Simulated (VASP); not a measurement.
# O (Cmcm) in VASP: further runs

The runs below take O through single point, with LDA.

All numbers are computed with VASP 6.6.1; they aren't measurements. Logs are shortened: lines on timing, memory, paths and dates and some standing lists are left out, and cuts for length are marked.

**1. The cell of the first run**

It takes space group Cmcm (No. 63, orthorhombic). The conventional cell has a = 1.570 Å, b = 4.728 Å, c = 5.841 Å, α = 90.00°, β = 90.00°, γ = 90.00°. O (site symmetry m2m) has 2 O at 1.57 Å within 2.1 Å.

**2. Single point, LDA**

File INCAR:

```
SYSTEM = O
  PREC = Accurate
  ENCUT = 600
  EDIFF = 1E-6
  ISMEAR = -1
  SIGMA = 0.05
  LREAL = .False.
  LASPH = .True.
  NELM = 120
  ALGO = Normal
  ISIF = 2
  LWAVE = .False.
  LCHARG = .False.
  GGA = CA
  NBANDS = 13
  GGA_COMPAT = .False.
```

File KPOINTS:

```
Automatic mesh
0
Gamma
  14 14 4
  0 0 0
```

File POSCAR:

```
O
1.0
    0.7847916679     -2.3640176792      0.0000000000
    0.7847916679      2.3640176792      0.0000000000
    0.0000000000      0.0000000000      5.8407496975
O
2
Direct
    0.1663020000      0.8336980000      0.7500000000
    0.8336980000      0.1663020000      0.2500000000
```

Potentials or basis: VASP PAW LDA potentials, release 64 (O).

Started as:

```console
$ cat potpaw_LDA.64/O/POTCAR > POTCAR
$ mpirun -np 1 vasp_std > vasp.out
```

OUTCAR:

```text
SYSTEM = O
   PREC = Accurate
   ENCUT = 600
   EDIFF = 1E-6
   ISMEAR = -1
   LREAL = .False.
   LASPH = .True.
   NELM = 120
   ISIF = 2
   GGA = CA

 ion  position               nearest neighbor table
   1  0.166  0.834  0.750-
   2  0.834  0.166  0.250-

  LATTYP: Found a base centered orthorhombic cell.
 ALAT       =     1.5695833358
 B/A-ratio  =     3.0122869239
 C/A-ratio  =     3.7212103138

  Lattice vectors:

 A1 = (   0.7847916679,  -2.3640176792,   0.0000000000)
 A2 = (   0.7847916679,   2.3640176792,   0.0000000000)
 A3 = (   0.0000000000,   0.0000000000,   5.8407496975)

Analysis of symmetry for initial positions (statically):
=====================================================================
 Subroutine PRICEL returns:
 Original cell was already a primitive cell.

 Routine SETGRP: Setting up the symmetry group for a
 base centered orthorhombic supercell.

 Subroutine GETGRP returns: Found  8 space group operations
 (whereof  4 operations were pure point group operations)
 out of a pool of  8 trial point group operations.

The static configuration has the point symmetry C_2h.
 The point group associated with its full space group is D_2h.

Analysis of symmetry for dynamics (positions and initial velocities):
=====================================================================
 Subroutine PRICEL returns:
 Original cell was already a primitive cell.

 Routine SETGRP: Setting up the symmetry group for a
 base centered orthorhombic supercell.

 Subroutine GETGRP returns: Found  8 space group operations
 (whereof  4 operations were pure point group operations)
 out of a pool of  8 trial point group operations.

The dynamic configuration has the point symmetry C_2h.
 The point group associated with its full space group is D_2h.

 Subroutine INISYM returns: Found  8 space group operations
 (whereof  4 operations are pure point group operations),
 and found     1 'primitive' translations

----------------------------------------------------------------------------------------

                                     Primitive cell

  volume of cell :      21.6722

  direct lattice vectors                    reciprocal lattice vectors
     0.784791668 -2.364017679  0.000000000     0.637111759 -0.211504340  0.000000000
     0.784791668  2.364017679  0.000000000     0.637111759  0.211504340  0.000000000
     0.000000000  0.000000000  5.840749697     0.000000000  0.000000000  0.171210898

  length of vectors
     2.490878871  2.490878871  5.840749697     0.671301333  0.671301333  0.171210898

  position of ions in fractional coordinates (direct lattice)
     0.166302000  0.833698000  0.750000000
     0.833698000  0.166302000  0.250000000

  ion indices of the primitive-cell ions
   primitive index   ion index
                 1           1
                 2           2

----------------------------------------------------------------------------------------

 KPOINTS: Automatic mesh

Automatic generation of k-mesh.
 Grid dimensions read from file:
 generate k-points for:   14   14    4

 Generating k-lattice:

  Cartesian coordinates                     Fractional coordinates (reciprocal lattice)
     0.045507983 -0.015107453  0.000000000     0.071428571  0.000000000  0.000000000
     0.045507983  0.015107453  0.000000000     0.000000000  0.071428571  0.000000000
     0.000000000  0.000000000  0.042802724     0.000000000  0.000000000  0.250000000

  Length of vectors
     0.047950095  0.047950095  0.042802724

  Shift w.r.t. Gamma in fractional coordinates (k-lattice)
     0.000000000  0.000000000  0.000000000

 Subroutine IBZKPT returns following result:
 ===========================================

 Found    171 irreducible k-points:

 Following reciprocal coordinates:
            Coordinates               Weight
  0.000000  0.000000  0.000000      1.000000
  0.071429  0.000000  0.000000      4.000000
  0.142857  0.000000  0.000000      4.000000
  0.214286  0.000000  0.000000      4.000000
  0.285714  0.000000  0.000000      4.000000
  0.357143  0.000000  0.000000      4.000000
[... 16 lines left out ...]
  0.214286  0.142857  0.000000      4.000000
  0.285714  0.142857  0.000000      4.000000
 [... further k-points ...]
   k-points           NKPTS =    171   k-points in BZ     NKDIM =    171   number of bands    NBANDS=     13
   number of dos      NEDOS =    301   number of ions     NIONS =      2
   total plane-waves  NPLWV =  19200
   dimension x,y,z NGX =    20 NGY =   20 NGZ =   48
   dimension x,y,z NGXF=    40 NGYF=   40 NGZF=   96
   ions per type =               2
   NGX,Y,Z   is equivalent  to a cutoff of  13.35, 13.35, 13.66 a.u.
   NGXF,Y,Z  is equivalent  to a cutoff of  26.70, 26.70, 27.32 a.u.
 SYSTEM =  O
   PREC   = accura    normal or accurate (medium, high low for compatibility)
   ISTART =      0    job   : 0-new  1-cont  2-samecut
   ICHARG =      2    charge: 1-file 2-atom 10-const
   ISPIN  =      1    spin polarized calculation?
   LNONCOLLINEAR =      F non collinear calculations
   LSORBIT =      F    spin-orbit coupling
   LASPH  =      T    aspherical Exc in radial PAW
   ENCUT  =  600.0 eV  44.10 Ry    6.64 a.u.   4.97  4.97 11.67*2*pi/ulx,y,z
   NELM   =    120;   NELMIN=  2; NELMDL= -5     # of ELM steps
   EDIFF  = 0.1E-05   stopping-criterion for ELM
   LREAL  =      F    real-space projection
   EDIFFG = 0.1E-04   stopping-criterion for IOM
   NSW    =      0    number of steps for IOM
   IBRION =     -1    ionic relax: 0-MD 1-quasi-New 2-CG
   NFREE  =      0    steps in history (QN), initial steepest desc. (CG)
   ISIF   =      2    stress and relaxation
   ISYM   =      2    0-nonsym 1-usesym 2-fastsym
   POTIM  = 0.5000    time-step for ionic-motion
   TEBEG  =    0.0;   TEEND  =   0.0 temperature during run
   PSTRESS=    0.0 pullay stress
   NELECT =      12.0000    total number of electrons
   NUPDOWN=      -1.0000    fix difference up-down
   EMIN   =  10.00;   EMAX   =-10.00  energy-range for DOS
   EFERMI =   0.00;   METHOD = LEGACY
   ISMEAR =    -1;   SIGMA  =   0.05  broadening in eV -4-tet -1-fermi 0-gaus
   EFERMI_NEDOS =   21; number of points for ismear=-14 and -15
   IALGO  =     38    algorithm
   IMIX   =      4    mixing-type and parameters
     AMIX     =   0.40;   BMIX     =  1.00
     AMIX_MAG =   1.60;   BMIX_MAG =  1.00
  volume/ion in A,a.u.               =      10.84        73.13
  Fermi-wavevector in a.u.,A,eV,Ry     =   1.344314  2.540385 24.588174  1.807180
  Thomas-Fermi vector in A             =   2.472317
   LORBIT       =      0    0 simple, 1 ext, 2 COOP (PROOUT), +10 PAW based schemes
   GGA     = CA    functional components
   LHFCALC =     F    Hartree Fock is set to
   AEXX    =    0.0000 exact exchange contribution
   IVDW    =     0    specifies the selected vdW correction
   LEPSILON=     F    determine dielectric tensor
   LRPA    =     F    only Hartree local field effects (RPA)
 non-spin polarized calculation
  energy-cutoff  :      600.00
  volume of cell :       21.67
 maximum number of plane-waves:       745
   NGX =  9   NGY =  9   NGZ = 23

 number of electron      11.9999995 magnetization

 Free energy of the ion-electron system (eV)
  ---------------------------------------------------
  ext. energy  EPLUGINS =         0.00000000
  ---------------------------------------------------
  free energy    TOTEN  =        -8.16885545 eV

  energy without entropy =       -8.15672330  energy(sigma->0) =       -8.16278938

 E-fermi :  -0.7040     XC(G=0): -10.4291

 val. band max:       -0.7052311809   @ k =   0.2143   0.0714   0.0000
 cond. band min:      -0.6937241738   @ k =   0.5000   0.1429   0.2500
 fundamental gap:      0.0115070071
 Fermi energy:        -0.7039793005

 k-point     1 :       0.0000    0.0000    0.0000
  band No.  band energies     occupation
      1     -22.6431      2.00000
      2     -22.3601      2.00000
      3      -6.8134      2.00000
      4      -4.8092      2.00000
      5      -2.8073      2.00000
      6      -2.7541      2.00000
      7       7.2615      0.00000
      8       8.1323      0.00000
      9       8.1375      0.00000
     10      11.9868      0.00000
     11      15.3146      0.00000
     12      18.6425      0.00000
     13      24.6467      0.00000

 k-point     2 :       0.0714    0.0000    0.0000
  band No.  band energies     occupation
      1     -22.3995      2.00000
      2     -22.1205      2.00000
      3      -6.5648      2.00000
      4      -4.6015      2.00000
      5      -2.7092      2.00000
      6      -2.6546      2.00000
      7       7.2059      0.00000
      8       7.3236      0.00000
      9       7.7274      0.00000
     10      12.1753      0.00000
     11      15.6780      0.00000
     12      19.0166      0.00000
     13      24.4477      0.00000

 k-point     3 :       0.1429    0.0000    0.0000
  band No.  band energies     occupation
      1     -21.6724      2.00000
      2     -21.4053      2.00000
      3      -5.8357      2.00000
      4      -3.9964      2.00000
      5      -2.4131      2.00000
      6      -2.3541      2.00000
      7       5.1463      0.00000
      8       5.1622      0.00000
      9       8.6261      0.00000
     10      12.7321      0.00000
     11      16.7068      0.00000
     12      20.0977      0.00000
     13      24.2603      0.00000
[... 305 lines left out ...]
 k-point    23 :       0.2143    0.1429    0.0000
  band No.  band energies     occupation
      1     -17.0081      2.00000
      2     -16.7946      2.00000
      3      -4.4694      2.00000
      4      -4.4268      2.00000
      5      -1.8865      2.00000
      6      -0.8018      1.75246
      7       0.1505      0.00000
      8       0.1844      0.00000
      9      14.2887      0.00000
     10      15.9748      0.00000
     11      21.8848      0.00000
     12      25.6952      0.00000
     13      25.7014      0.00000

 k-point    24 :       0.2857    0.1429    0.0000
  band No.  band energies     occupation
      1     -14.6447      2.00000
      2     -14.4639      2.00000
      3      -7.6558      2.00000
      4      -7.5985      2.00000
      5      -0.5360      0.06721
      6       0.1143      0.00000
      7       0.4504      0.00000
      8       0.4862      0.00000
      9      17.3307      0.00000
     10      17.3518      0.00000
     11      22.6782      0.00000
     12      24.0211      0.00000
     13      24.0624      0.00000

 [... further k-points ...]

------------------------ aborting loop because EDIFF is reached ----------------------------------------

  FORCE on cell =-STRESS in cart. coord.  units (eV):
  Direction    XX          YY          ZZ          XY          YZ          ZX
  --------------------------------------------------------------------------------------
  -------------------------------------------------------------------------------------
  Total       -3.0484872      1.8558534     -0.1188063      0.0000000      0.0000000      0.0000000
  in kB     -225.3674893    137.1988789     -8.7830707      0.0000000      0.0000000      0.0000000
  external PRESSURE =     -32.3172271 kB  Pullay stress =       0.0000000 kB

 VOLUME and BASIS-vectors are now :
 -----------------------------------------------------------------------------
  energy-cutoff  :      600.00
  volume of cell :       21.67
      direct lattice vectors                 reciprocal lattice vectors
     0.784791668 -2.364017679  0.000000000     0.637111759 -0.211504340  0.000000000
     0.784791668  2.364017679  0.000000000     0.637111759  0.211504340  0.000000000
     0.000000000  0.000000000  5.840749697     0.000000000  0.000000000  0.171210898

 POSITION                                       TOTAL-FORCE (eV/Angst)
 -----------------------------------------------------------------------------------
      0.78479      1.57774      4.38056         0.000000     -0.000035     -0.000000
      0.78479     -1.57774      1.46019         0.000000      0.000035      0.000000
 -----------------------------------------------------------------------------------
    total drift:                               -0.000000     -0.000000      0.000000

  FREE ENERGIE OF THE ION-ELECTRON SYSTEM (eV)
  ---------------------------------------------------
  free  energy   TOTEN  =        -8.1688554497 eV

  energy  without entropy=       -8.1567233016  energy(sigma->0) =       -8.16278938
```

Wall time 85 s (1 thread of AMD EPYC 7R13, shared host); peak memory 0.13 GiB.

Results:

```yaml
Free_energy: -8.1689 eV
Pressure: -3.2 GPa
Band_gap_on_the_k_mesh: zero (bands 6 and 7 overlap by 1.80 eV)
```

Stress tensor (GPa, compression positive):
```
-22.54   0.00   0.00
  0.00  13.72   0.00
  0.00   0.00  -0.88
```

Levels at points of the mesh, in eV from the Fermi level:
```
           k point  band 4  band 5  band 6  band 7  band 8  band 9
(0.00, 0.00, 0.00)   -4.11   -2.10   -2.05    7.97    8.84    8.84
(0.50, 0.00, 0.00)   -9.30    0.92    0.95    0.99    1.13   19.64
(0.50, 0.50, 0.00)   -6.62   -4.41   -3.68    8.73    8.74   11.80
(0.00, 0.00, 0.50)   -5.19   -2.08   -2.08    8.84    8.84   10.08
(0.50, 0.00, 0.50)   -9.32    0.93    0.93    1.07    1.07   19.76
(0.50, 0.50, 0.50)   -6.77   -3.99   -3.99    8.73    8.73   12.02
```

Caveat: the stress differs along the axes, from -23 to 14 GPa.

**3. Single point, LDA**

This run uses another cell than the first one, of 11.09 Å³/atom.

File INCAR:

```
SYSTEM = O
PREC = Accurate
ENCUT = 600
EDIFF = 1E-6
ISMEAR = -1
SIGMA = 0.05
LREAL = .False.
LASPH = .True.
NELM = 120
ALGO = Normal
ISIF = 2
LWAVE = .False.
LCHARG = .False.
NBANDS = 13
GGA_COMPAT = .False.
```

File KPOINTS:

```
regular mesh
0
Gamma
  14 14 4
  0 0 0
```

File POSCAR:

```
O
1.0
    0.7908287642     -2.3822031452      0.0000000000
    0.7908287642      2.3822031452      0.0000000000
    0.0000000000      0.0000000000      5.8856803070
O
2
Direct
    0.1663020000      0.8336980000      0.7500000000
    0.8336980000      0.1663020000      0.2500000000
```

Potentials or basis: VASP PAW LDA potentials, release 64 (O).

Started as:

```console
$ cat potpaw_LDA.64/O/POTCAR > POTCAR
$ mpirun -np 1 vasp_std > vasp.out
```

It took 66 s on 1 thread of AMD EPYC 7R13, shared host; peak memory 0.13 GiB.

Results (log left out):

- Free energy: -8.1557 eV
- Pressure: -5.9 GPa
- Band gap on the k mesh: zero (bands 6 and 7 overlap by 1.84 eV)

Stress tensor (GPa, compression positive):
```
-28.90   0.00   0.00
  0.00  12.17   0.00
  0.00   0.00  -1.00
```

Levels at points of the mesh, in eV from the Fermi level:
| k point | band 4 | band 5 | band 6 | band 7 | band 8 | band 9 |
| --- | --- | --- | --- | --- | --- | --- |
| (0.00, 0.00, 0.00) | -3.99 | -2.06 | -2.01 | 7.97 | 8.58 | 8.58 |
| (0.50, 0.00, 0.00) | -9.10 | 0.90 | 0.92 | 0.96 | 1.10 | 19.55 |
| (0.50, 0.50, 0.00) | -6.44 | -4.29 | -3.59 | 8.47 | 8.48 | 11.82 |
| (0.00, 0.00, 0.50) | -5.04 | -2.03 | -2.03 | 8.58 | 8.58 | 10.02 |
| (0.50, 0.00, 0.50) | -9.12 | 0.91 | 0.91 | 1.04 | 1.04 | 19.65 |
| (0.50, 0.50, 0.50) | -6.57 | -3.88 | -3.88 | 8.48 | 8.48 | 12.03 |

Caveat: the stress differs along the axes, from -29 to 12 GPa.
